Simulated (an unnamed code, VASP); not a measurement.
# Ta6S (C2/c) in two plane-wave programs, part 2 of 3

One calculation is typed for both programs; each brings its own data sets. How far apart do they land? Of the first pair: The structure shown is the start of the unnamed-code relaxation below; VASP solves that cell, so the two are compared at the walk's first step.

VASP 6.6.1 and the unnamed code.

So far: Set-up; the unnamed code: relaxation, PBEsol.

### Step 3. VASP: single point, PBEsol, start cell, pair 1

Level of this step: PBEsol; plane waves and PAW (Ta_pv, S) (VASP).

The same cell, functional, mesh and smearing now go to VASP, with its own data sets.

Lines of VASP's logs that name or quote its potential files are left out.

The input, INCAR:

```
SYSTEM = Ta6S
PREC = Accurate
ENCUT = 400
EDIFF = 1E-06
NELM = 120
ISMEAR = -1
SIGMA = 0.05
LREAL = .FALSE.
ALGO = Normal
GGA = PS
NBANDS = 168
LASPH = .TRUE.
LORBIT = 11
LWAVE = .FALSE.
LCHARG = .FALSE.
ISIF = 2
GGA_COMPAT = .FALSE.
KPAR = 4
```

The input, POSCAR:

```
Ta6S
1.0
    7.1067720000     -2.6408870000      0.0000000000
    7.1067720000      2.6408870000      0.0000000000
   -6.9827280000      0.0000000000     13.0946350000
Ta S
24 4
Direct
    0.6799496592      0.9984612235      0.9540231935
    0.0015387952      0.3200503595      0.5459768447
    0.3200503408      0.0015388140      0.0459768447
    0.9984612047      0.6799496779      0.4540231935
    0.2744345087      0.5992636473      0.9055766732
    0.4007363714      0.7255655100      0.5944233650
    0.7255654913      0.4007363901      0.0944233650
    0.5992636286      0.2744345274      0.4055766732
    0.8892883622      0.1836171425      0.6742885159
    0.8163828762      0.1107116565      0.8257115223
    0.1107116378      0.8163828949      0.3257115223
    0.1836171238      0.8892883809      0.1742885159
    0.0638669784      0.3583142794      0.8967734305
    0.6416857393      0.9361330403      0.6032266077
    0.9361330216      0.6416857580      0.1032266077
    0.3583142607      0.0638669971      0.3967734305
    0.4257652205      0.7865356925      0.8173408995
    0.2134643262      0.5742347982      0.6826591387
    0.5742347795      0.2134643449      0.1826591387
    0.7865356738      0.4257652392      0.3173408995
    0.6547779629      0.8408953733      0.2518063696
    0.1591046454      0.3452220558      0.2481936686
    0.3452220370      0.1591046642      0.7481936686
    0.8408953545      0.6547779817      0.7518063696
    0.3049028243      0.4775728588      0.0435557960
    0.5224271599      0.6950971944      0.4564442422
    0.6950971757      0.5224271786      0.9564442422
    0.4775728401      0.3049028430      0.5435557960
```

The input, KPOINTS:

```
Automatic mesh
0
Gamma
8 8 3
0 0 0
```

Potentials, in the order of the species: Ta_pv and S (PBE family, release 64).

Run with:

```console
$ mpirun -np 4 vasp_std
```

Numbers of over 12 decimals in the logs are rounded to 6 here.

Output:

```text
[banner, memory and clock lines left out]
running    4 mpi-ranks, on    1 nodes
 distrk:  each k-point on    1 cores,    4 groups
 distr:  one band on    1 cores,    1 groups

 POSCAR found type information on POSCAR TaS
 POSCAR found :  2 types and      28 ions
|                                                                             |
|               ----> ADVICE to this user running VASP <----                  |
|                                                                             |
|     You have a (more or less) 'large supercell' and for larger cells it     |
|     might be more efficient to use real-space projection operators.         |
|     Therefore, try LREAL= Auto in the INCAR file.                           |
|     Mind: For very accurate calculation, you might also keep the            |
|     reciprocal projection scheme (i.e. LREAL=.FALSE.).                      |
|                                                                             |

|                                                                             |
|               ----> ADVICE to this user running VASP <----                  |
|                                                                             |
|     You enforced a specific xc type in the INCAR file but a different       |
|     [... a line on the potential file left out ...]
|     I HOPE YOU KNOW WHAT YOU ARE DOING!                                     |
|                                                                             |

 LDA part: xc-table for (Slater+PW92), standard interpolation
 POSCAR, INCAR and KPOINTS ok, starting setup
 FFT: planning ... GRIDC
 FFT: planning ... GRID_SOFT
 FFT: planning ... GRID
 WAVECAR not read
 entering main loop
       N       E                     dE             d eps       ncg     rms          rms(c)
DAV:   1     0.283038384717E+04    0.28304E+04   -0.13596E+05 19512   0.147E+03
DAV:   2    -0.141956676548E+03   -0.29723E+04   -0.28877E+04 20440   0.480E+02
DAV:   3    -0.337253417967E+03   -0.19530E+03   -0.18644E+03 24352   0.104E+02
DAV:   4    -0.345138057370E+03   -0.78846E+01   -0.76404E+01 22800   0.178E+01
DAV:   5    -0.345431663037E+03   -0.29361E+00   -0.29072E+00 24184   0.302E+00    0.728E+01
DAV:   6    -0.332818131778E+03    0.12614E+02   -0.64584E+01 23960   0.266E+01    0.371E+01
DAV:   7    -0.334798150834E+03   -0.19800E+01   -0.79535E+01 23688   0.222E+01    0.151E+01
DAV:   8    -0.327154622709E+03    0.76435E+01   -0.42324E+01 23920   0.149E+01    0.243E+00
DAV:   9    -0.327396289249E+03   -0.24167E+00   -0.35131E+00 23200   0.481E+00    0.232E+00
DAV:  10    -0.327355749644E+03    0.40540E-01   -0.21253E-01 23096   0.158E+00    0.129E+00
DAV:  11    -0.327346639911E+03    0.91097E-02   -0.78762E-02 24344   0.875E-01    0.359E-01
DAV:  12    -0.327344652955E+03    0.19870E-02   -0.21457E-02 23880   0.615E-01    0.161E-01
DAV:  13    -0.327344165828E+03    0.48713E-03   -0.30101E-03 23696   0.246E-01    0.101E-01
DAV:  14    -0.327344176332E+03   -0.10505E-04   -0.54759E-04 22824   0.773E-02    0.527E-02
DAV:  15    -0.327344164191E+03    0.12142E-04   -0.14659E-04 24136   0.541E-02    0.224E-02
DAV:  16    -0.327344164438E+03   -0.24700E-06   -0.32542E-05 21160   0.217E-02    0.116E-02
DAV:  17    -0.327344163585E+03    0.85312E-06   -0.63300E-06 18560   0.107E-02
   1 F= -.32734416E+03 E0= -.32727249E+03  d E =-.143338E+00
```

Hardware: 4 MPI ranks of Intel Xeon 6975P-C (Granite Rapids), shared host.

OUTCAR, selected parts (step 3):

```text
ion  position               nearest neighbor table
   1  0.680  0.998  0.954-  25 2.54  17 2.96  24 2.97  23 3.00   7 3.02  13 3.04  15 3.09  13 3.15
                            10 3.15   5 3.20  19 3.22   5 3.23   3 3.53  12 3.54
   2  0.002  0.320  0.546-  26 2.54  18 2.96  23 2.97  24 3.00   8 3.02  14 3.04  16 3.09  14 3.15
                             9 3.15   6 3.20  20 3.22   6 3.23   4 3.53  11 3.54
   3  0.320  0.002  0.046-  27 2.54  19 2.96  22 2.97  21 3.00   5 3.02  15 3.04  13 3.09  15 3.15
                            12 3.15   7 3.20  17 3.22   7 3.23   1 3.53  10 3.54
   4  0.998  0.680  0.454-  28 2.54  20 2.96  21 2.97  22 3.00   6 3.02  16 3.04  14 3.09  16 3.15
                            11 3.15   8 3.20  18 3.22   8 3.23   2 3.53   9 3.54
   5  0.274  0.599  0.906-  25 2.45  27 2.56  24 2.89  23 2.90  10 2.92   3 3.02   7 3.05  10 3.06
                            18 3.07  13 3.15   1 3.20   1 3.23  17 3.24
   6  0.401  0.726  0.594-  26 2.45  28 2.56  23 2.89  24 2.90   9 2.92   4 3.02   8 3.05   9 3.06
                            17 3.07  14 3.15   2 3.20   2 3.23  18 3.24
   7  0.726  0.401  0.094-  27 2.45  25 2.56  22 2.89  21 2.90  12 2.92   1 3.02   5 3.05  12 3.06
                            20 3.07  15 3.15   3 3.20   3 3.23  19 3.24
   8  0.599  0.274  0.406-  28 2.45  26 2.56  21 2.89  22 2.90  11 2.92   2 3.02   6 3.05  11 3.06
                            19 3.07  16 3.15   4 3.20   4 3.23  20 3.24
   9  0.889  0.184  0.674-  28 2.50  10 2.88   6 2.92  24 3.00  23 3.01  13 3.06   6 3.06  17 3.10
                             2 3.15  14 3.16  18 3.23  17 3.38  18 3.51   4 3.54
  10  0.816  0.111  0.826-  27 2.50   9 2.88   5 2.92  23 3.00  24 3.01  14 3.06   5 3.06  18 3.10
                             1 3.15  13 3.16  17 3.23  18 3.38  17 3.51   3 3.54
  11  0.111  0.816  0.326-  26 2.50  12 2.88   8 2.92  22 3.00  21 3.01  15 3.06   8 3.06  19 3.10
                             4 3.15  16 3.16  20 3.23  19 3.38  20 3.51   2 3.54
  12  0.184  0.889  0.174-  25 2.50  11 2.88   7 2.92  21 3.00  22 3.01  16 3.06   7 3.06  20 3.10
                             3 3.15  15 3.16  19 3.23  20 3.38  19 3.51   1 3.54
  13  0.064  0.358  0.897-  27 2.47  25 2.48  24 2.80  23 2.83  17 2.84  15 2.93   1 3.04   9 3.06
                             3 3.09  17 3.14   1 3.15   5 3.15  10 3.16
  14  0.642  0.936  0.603-  28 2.47  26 2.48  23 2.80  24 2.83  18 2.84  16 2.93   2 3.04  10 3.06
                             4 3.09  18 3.14   2 3.15   6 3.15   9 3.16
  15  0.936  0.642  0.103-  25 2.47  27 2.48  22 2.80  21 2.83  19 2.84  13 2.93   3 3.04  11 3.06
                             1 3.09  19 3.14   3 3.15   7 3.15  12 3.16
  16  0.358  0.064  0.397-  26 2.47  28 2.48  21 2.80  22 2.83  20 2.84  14 2.93   4 3.04  12 3.06
                             2 3.09  20 3.14   4 3.15   8 3.15  11 3.16
  17  0.426  0.787  0.817-  27 2.48  18 2.72  13 2.84   1 2.96  23 2.97  24 2.99   6 3.07   9 3.10
                            13 3.14   3 3.22  10 3.23   5 3.24   9 3.38  10 3.51
  18  0.213  0.574  0.683-  28 2.48  17 2.72  14 2.84   2 2.96  24 2.97  23 2.99   5 3.07  10 3.10
                            14 3.14   4 3.22   9 3.23   6 3.24  10 3.38   9 3.51
  19  0.574  0.213  0.183-  25 2.48  20 2.72  15 2.84   3 2.96  21 2.97  22 2.99   8 3.07  11 3.10
                            15 3.14   1 3.22  12 3.23   7 3.24  11 3.38  12 3.51
  20  0.787  0.426  0.317-  26 2.48  19 2.72  16 2.84   4 2.96  22 2.97  21 2.99   7 3.07  12 3.10
                            16 3.14   2 3.22  11 3.23   8 3.24  12 3.38  11 3.51
  21  0.655  0.841  0.252-  22 2.64  22 2.64  16 2.80  15 2.83   8 2.89   7 2.90  19 2.97   4 2.97
                            20 2.99  12 3.00   3 3.00  11 3.01
  22  0.159  0.345  0.248-  21 2.64  21 2.64  15 2.80  16 2.83   7 2.89   8 2.90  20 2.97   3 2.97
                            19 2.99  11 3.00   4 3.00  12 3.01
  23  0.345  0.159  0.748-  24 2.64  24 2.64  14 2.80  13 2.83   6 2.89   5 2.90  17 2.97   2 2.97
                            18 2.99  10 3.00   1 3.00   9 3.01
  24  0.841  0.655  0.752-  23 2.64  23 2.64  13 2.80  14 2.83   5 2.89   6 2.90  18 2.97   1 2.97
                            17 2.99   9 3.00   2 3.00  10 3.01
  25  0.305  0.478  0.044-   5 2.45  15 2.47  13 2.48  19 2.48  12 2.50   1 2.54   7 2.56
  26  0.522  0.695  0.456-   6 2.45  16 2.47  14 2.48  20 2.48  11 2.50   2 2.54   8 2.56
  27  0.695  0.522  0.956-   7 2.45  13 2.47  15 2.48  17 2.48  10 2.50   3 2.54   5 2.56
  28  0.478  0.305  0.544-   8 2.45  14 2.47  16 2.48  18 2.48   9 2.50   4 2.54   6 2.56

  LATTYP: Found a base centered monoclinic cell.
 ALAT       =    14.2135440000
 B/A-ratio  =     0.3716014810
 C/A-ratio  =     1.0440801663
 COS(beta)  =    -0.4705317148

 Subroutine GETGRP returns: Found  4 space group operations
 (whereof  2 operations were pure point group operations)

The static configuration has the point symmetry S_2 .
 The point group associated with its full space group is C_2h.

[...]
0.12500000  0.00000000  0.33333333       0.021
   0.25000000  0.00000000  0.33333333       0.021
   0.37500000  0.00000000  0.33333333       0.021
   0.50000000  0.00000000  0.33333333       0.021
  -0.37500000 -0.00000000  0.33333333       0.021
  -0.25000000 -0.00000000  0.33333333       0.021
  -0.12500000 -0.00000000  0.33333333       0.021
   0.12500000  0.12500000  0.33333333       0.010
   0.25000000  0.12500000  0.33333333       0.021
   0.37500000  0.12500000  0.33333333       0.021
   0.50000000  0.12500000  0.33333333       0.021
  -0.37500000  0.12500000  0.33333333       0.021
  -0.25000000  0.12500000  0.33333333       0.021
  -0.12500000  0.12500000  0.33333333       0.021
   0.25000000  0.25000000  0.33333333       0.010
   0.37500000  0.25000000  0.33333333       0.021
   0.50000000  0.25000000  0.33333333       0.021
  -0.37500000  0.25000000  0.33333333       0.021
  -0.25000000  0.25000000  0.33333333       0.021
  -0.12500000  0.25000000  0.33333333       0.021
   0.37500000  0.37500000  0.33333333       0.010
   0.50000000  0.37500000  0.33333333       0.021
  -0.37500000  0.37500000  0.33333333       0.021
  -0.25000000  0.37500000  0.33333333       0.021
  -0.12500000  0.37500000  0.33333333       0.021
   0.50000000  0.50000000  0.33333333       0.010
  -0.37500000  0.50000000  0.33333333       0.021
  -0.25000000  0.50000000  0.33333333       0.021
  -0.12500000  0.50000000  0.33333333       0.021
  -0.37500000 -0.37500000  0.33333333       0.010
  -0.25000000 -0.37500000  0.33333333       0.021
  -0.12500000 -0.37500000  0.33333333       0.021
  -0.25000000 -0.25000000  0.33333333       0.010
  -0.12500000 -0.25000000  0.33333333       0.021
  -0.12500000 -0.12500000  0.33333333       0.010

 average (electrostatic) potential at core
       1 -36.3276       2 -36.3276       3 -36.3276       4 -36.3276       5 -36.1379
       6 -36.1379       7 -36.1379       8 -36.1379       9 -36.1845      10 -36.1845
      11 -36.1845      12 -36.1845      13 -35.7625      14 -35.7625      15 -35.7625
      16 -35.7625      17 -36.0018      18 -36.0018      19 -36.0018      20 -36.0018
      21 -35.3449      22 -35.3449      23 -35.3449      24 -35.3449      25 -87.3938
      26 -87.3938      27 -87.3938      28 -87.3938

 E-fermi :   6.1992

 k-point     1 :       0.0000    0.0000    0.0000
  band No.  band energies     occupation
    ...
    140       5.6559      1.99996
    141       5.6602      1.99996
    142       5.8496      1.99816
    143       5.9179      1.99281
    144       6.1668      1.31301
    145       6.2602      0.45558
    146       6.3452      0.10235
    147       6.6126      0.00051
    148       6.6249      0.00040
    149       6.8620      0.00000
    ...

 k-point     2 :       0.1250    0.0000    0.0000
  band No.  band energies     occupation
    ...
    140       5.7367      1.99981
    141       5.7626      1.99968
    142       5.9170      1.99295
    143       6.0189      1.94708
    144       6.0617      1.87979
    145       6.2643      0.42782
    146       6.2848      0.30584
    147       6.5244      0.00299
    148       6.5405      0.00217
    149       6.6890      0.00011
    ...

 k-point     3 :       0.2500    0.0000    0.0000
  band No.  band energies     occupation
    ...
    141       5.9324      1.99042
    142       5.9705      1.97956
    143       6.0317      1.93217
    144       6.0399      1.92062
    145       6.1850      1.14059
    146       6.2822      0.31930
    147       6.4053      0.03189
    148       6.4914      0.00577
    149       6.6973      0.00009
    150       6.8933      0.00000
    ...

  Total      -14.0191066    -13.1157531    -13.8110045      0.0000000      0.0000000     -0.5472154
  in kB      -45.6967513    -42.7521757    -45.0184205      0.0000000      0.0000000     -1.7837062
  external PRESSURE =     -44.4891159 kB  Pullay stress =       0.0000000 kB

  energy-cutoff  :      400.00
  volume of cell :      491.52
      direct lattice vectors                 reciprocal lattice vectors
     7.106772000 -2.640887000  0.000000000     0.070355430 -0.189330327  0.037517108
     7.106772000  2.640887000  0.000000000     0.070355430  0.189330327  0.037517108
    -6.982728000  0.000000000 13.094635000     0.000000000  0.000000000  0.076367153

 POSITION                                       TOTAL-FORCE (eV/Angst)
 -----------------------------------------------------------------------------------
      5.26640      0.84115     12.49259        -0.037737      0.017642      0.011248
     -1.52695      0.84115      7.14937         0.037737      0.017642     -0.011248
      1.96442     -0.84115      0.60205         0.037737     -0.017642     -0.011248
      8.75776     -0.84115      5.94527        -0.037737     -0.017642      0.011248
     -0.11422      0.85784     11.85820         0.005729      0.014469      0.007682
      3.85367      0.85784      7.78376        -0.005729      0.014469     -0.007682
      7.34504     -0.85784      1.23644        -0.005729     -0.014469     -0.007682
      3.37714     -0.85784      5.31088         0.005729     -0.014469      0.007682
      2.91652     -1.86360      8.82956        -0.067885     -0.039806      0.003075
      0.82293     -1.86360     10.81239         0.067885     -0.039806     -0.003075
      4.31429      1.86360      4.26507         0.067885      0.039806     -0.003075
      6.40789      1.86360      2.28224        -0.067885      0.039806      0.003075
     -3.26158      0.77760     11.74292        -0.021691      0.018780      0.051859
      7.00103      0.77760      7.89903         0.021691      0.018780     -0.051859
     10.49240     -0.77760      1.35171         0.021691     -0.018780     -0.051859
      0.22978     -0.77760      5.19560        -0.021691     -0.018780      0.051859
      2.90828      0.95275     10.70278        -0.058839      0.009773     -0.000057
      0.83117      0.95275      8.93917         0.058839      0.009773      0.000057
      4.32254     -0.95275      2.39185         0.058839     -0.009773      0.000057
      6.39964     -0.95275      4.15546        -0.058839     -0.009773     -0.000057
      8.87111      0.49152      3.29731         0.011254     -0.015458     -0.001420
      1.85107      0.49152      3.25001        -0.011254     -0.015458      0.001420
     -1.64030     -0.49151      9.79732        -0.011254      0.015458      0.001420
      5.37975     -0.49151      9.84463         0.011254      0.015458     -0.001420
      5.25674      0.45600      0.57035        -0.027360     -0.029984     -0.007431
      5.46544      0.45600      5.97697         0.027360     -0.029984      0.007431
      1.97408     -0.45600     12.52429         0.027360      0.029984      0.007431
      1.76537     -0.45600      7.11766        -0.027360      0.029984     -0.007431
 -----------------------------------------------------------------------------------
    total drift:                               -0.000261     -0.000146     -0.000952

  FREE ENERGIE OF THE ION-ELECTRON SYSTEM (eV)
  ---------------------------------------------------
  free  energy   TOTEN  =      -327.3441635846 eV

  energy  without entropy=     -327.2008253364  energy(sigma->0) =     -327.27249446

 total charge
# of ion       s       p       d       tot
------------------------------------------
    1        0.329   6.149   2.259   8.738
    2        0.329   6.149   2.259   8.738
    3        0.329   6.149   2.259   8.738
    4        0.329   6.149   2.259   8.738
    5        0.341   6.176   2.357   8.873
    6        0.341   6.176   2.357   8.873
    7        0.341   6.176   2.357   8.873
    8        0.341   6.176   2.357   8.873
    9        0.336   6.170   2.251   8.757
   10        0.336   6.170   2.251   8.757
   11        0.336   6.170   2.251   8.757
   12        0.336   6.170   2.251   8.757
   13        0.354   6.200   2.428   8.982
   14        0.354   6.200   2.428   8.982
   15        0.354   6.200   2.428   8.982
   16        0.354   6.200   2.428   8.982
   17        0.351   6.182   2.313   8.845
   18        0.351   6.182   2.313   8.845
   19        0.351   6.182   2.313   8.845
   20        0.351   6.182   2.313   8.845
   21        0.404   6.231   2.433   9.068
   22        0.404   6.231   2.433   9.068
   23        0.404   6.231   2.433   9.068
   24        0.404   6.231   2.433   9.068
   25        1.301   2.409   0.000   3.710
   26        1.301   2.409   0.000   3.710
   27        1.301   2.409   0.000   3.710
   28        1.301   2.409   0.000   3.710
--------------------------------------------------
tot         13.668 158.062  56.168 227.897

[... 3 further parts left out ...]
```

The run ends at a pressure of -4.45 GPa, with forces up to 0.079 eV/Å.

### Step 4. Side by side

Known differences besides the potentials themselves: the data sets hold 336 valence electrons in the unnamed code (on its default PAW (the set named soft_2) files) and 288 in VASP; the cutoff is 420 eV in the unnamed code and 400 eV in VASP; the unnamed code makes its cores anew for this functional, VASP keeps those of its PBE data sets. Total energies have different zeros and are not compared.

Forces on 10 of the 28 atoms, those with the largest forces and the largest differences (eV/Å; atoms numbered as in POSCAR):

```tsv
atom	unnamed code x, y, z	VASP x, y, z
Ta6	-0.004, -0.003, -0.032	-0.006, 0.014, -0.008
Ta7	-0.004, 0.003, -0.032	-0.006, -0.014, -0.008
Ta8	0.004, 0.003, 0.032	0.006, -0.014, 0.008
Ta9	-0.078, -0.024, -0.016	-0.068, -0.040, 0.003
Ta10	0.078, -0.024, 0.016	0.068, -0.040, -0.003
Ta11	0.078, 0.024, 0.016	0.068, 0.040, -0.003
Ta13	-0.024, 0.035, 0.076	-0.022, 0.019, 0.052
Ta14	0.024, 0.035, -0.076	0.022, 0.019, -0.052
Ta15	0.024, -0.035, -0.076	0.022, -0.019, -0.052
Ta16	-0.024, -0.035, 0.076	-0.022, -0.019, 0.052
```

The forces differ by 13 meV/Å r.m.s., which is 44.5 % of the r.m.s. force of 0.029 eV/Å (both taken over all components).

### Step 5. The unnamed code: relaxation, PBEsol

This run makes the geometry at which the two programs are then compared. The cell compared in this pair holds 480.33 Å³, against 491.52 Å³ for the pair before.

The structure compared here is the end of the unnamed-code relaxation.

This is the run of step 2 again, met here at its other cell.

(Part 2 of 3 ends here.)

[Lines on the potential files, build, host, timing and source positions are cut from VASP's logs without a mark.]

[Logs are printed without paths, hosts, clocks, repeated set-up lines and the standing remarks that a program may print on its own settings, such as how far it seeks lower states.]

[Hosts, paths, dates, database ids (printed as entryN), source tags and the programs' standing remarks are cut or masked in the printed files.]

[VASP runs that did not converge can be left out without a line of their own.]
